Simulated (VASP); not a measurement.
Mg3Fe:

```
Fe Mg
1.0
     2.93339    0.00000    0.00000
     0.00000    4.66957    0.00000
     0.00000    0.00000    5.14882
Fe Mg
1 3
Direct
  0.00000 0.00000 0.15881
  0.00000 0.50000 0.85784
  0.50000 0.50000 0.32017
  0.50000 0.00000 0.66317
```

The cell comes from a database or a generator and needn't be the stable form of this composition.

| Item | Value |
| --- | --- |
| Program | VASP 6.6.1 |
| Task | relaxation of cell and atoms |
| Functional | PBE |
| Potentials or basis | VASP PAW PBE potentials, release 64 (Fe, Mg) |
| Cutoff | 600 eV |
| k mesh | 7 × 5 × 4 |
| Occupations | fermi-dirac, width 0.05 eV |
| Spin | collinear spin, ferromagnetic start |
| Starting moments | [3.0, 0.0, 0.0, 0.0] μB |
| Hubbard terms | Fe d U = 8 eV |

At the start: pressure 10.6 GPa; volume 17.63 Å³/atom.

Task: How do energy, volume and symmetry change on relaxing?

Result: Over 17 steps the energy falls by 137.0 meV/atom and the volume is 20.54 Å³/atom (+16.5 %); space group Pmm2 (No. 25, to 0.05 Å); moment 3.04 μB per cell.

Step by step:
| step | energy change (eV) | largest force (eV/Å) | pressure (GPa) | volume (Å³) |
| --- | --- | --- | --- | --- |
| 1 | 0.0000 | 0.7172 | 10.60 | 70.53 |
| 2 | -0.5398 | 0.1790 | -0.41 | 83.12 |
| 3 | -0.5401 | 0.1836 | -0.33 | 82.90 |
| 4 | -0.5404 | 0.1902 | -0.19 | 82.61 |
| 5 | -0.5404 | 0.1963 | -0.06 | 82.36 |
| 6 | -0.5437 | 0.1409 | -0.02 | 82.25 |
| 7 | -0.5458 | 0.0525 | 0.06 | 82.08 |
| 8 | -0.5465 | 0.0405 | 0.02 | 82.17 |
| 9 | -0.5469 | 0.0386 | -0.05 | 82.29 |
| 10 | -0.5471 | 0.0317 | 0.00 | 82.19 |
| 11 | -0.5473 | 0.0266 | 0.03 | 82.12 |
| 12 | -0.5474 | 0.0207 | 0.10 | 81.96 |
| 13 | -0.5476 | 0.0182 | 0.03 | 82.08 |
| 14 | -0.5477 | 0.0169 | 0.03 | 82.16 |
| 15 | -0.5477 | 0.0110 | -0.07 | 82.32 |
| 16 | -0.5478 | 0.0115 | -0.07 | 82.27 |
| 17 | -0.5478 | 0.0074 | 0.00 | 82.17 |

Final structure:
```yaml
crystal:
  lattice:
    - [3.09545, 0.00000, 0.00000]
    - [0.00000, 4.93831, 0.00000]
    - [0.00000, 0.00000, 5.37568]
  atoms:
    - { symbol: Fe, position: [0.00000, 0.00000, 0.16797] }
    - { symbol: Mg, position: [0.00000, 0.50000, 0.84168] }
    - { symbol: Mg, position: [0.50000, 0.50000, 0.32606] }
    - { symbol: Mg, position: [0.50000, 0.00000, 0.66429] }
```

Caveat: the volume moved by over 15 % at a fixed basis, so the end points are rough; the U is typed as a test and isn't derived for this compound.

The PBE+U cell relaxation behind this (4 atoms in its input) took 12 min of wall time on one MPI rank of Intel Xeon Platinum 8375C (Ice Lake). Launch command: `mpirun -np 1 vasp_std > vasp.out`. The host was shared with other jobs.
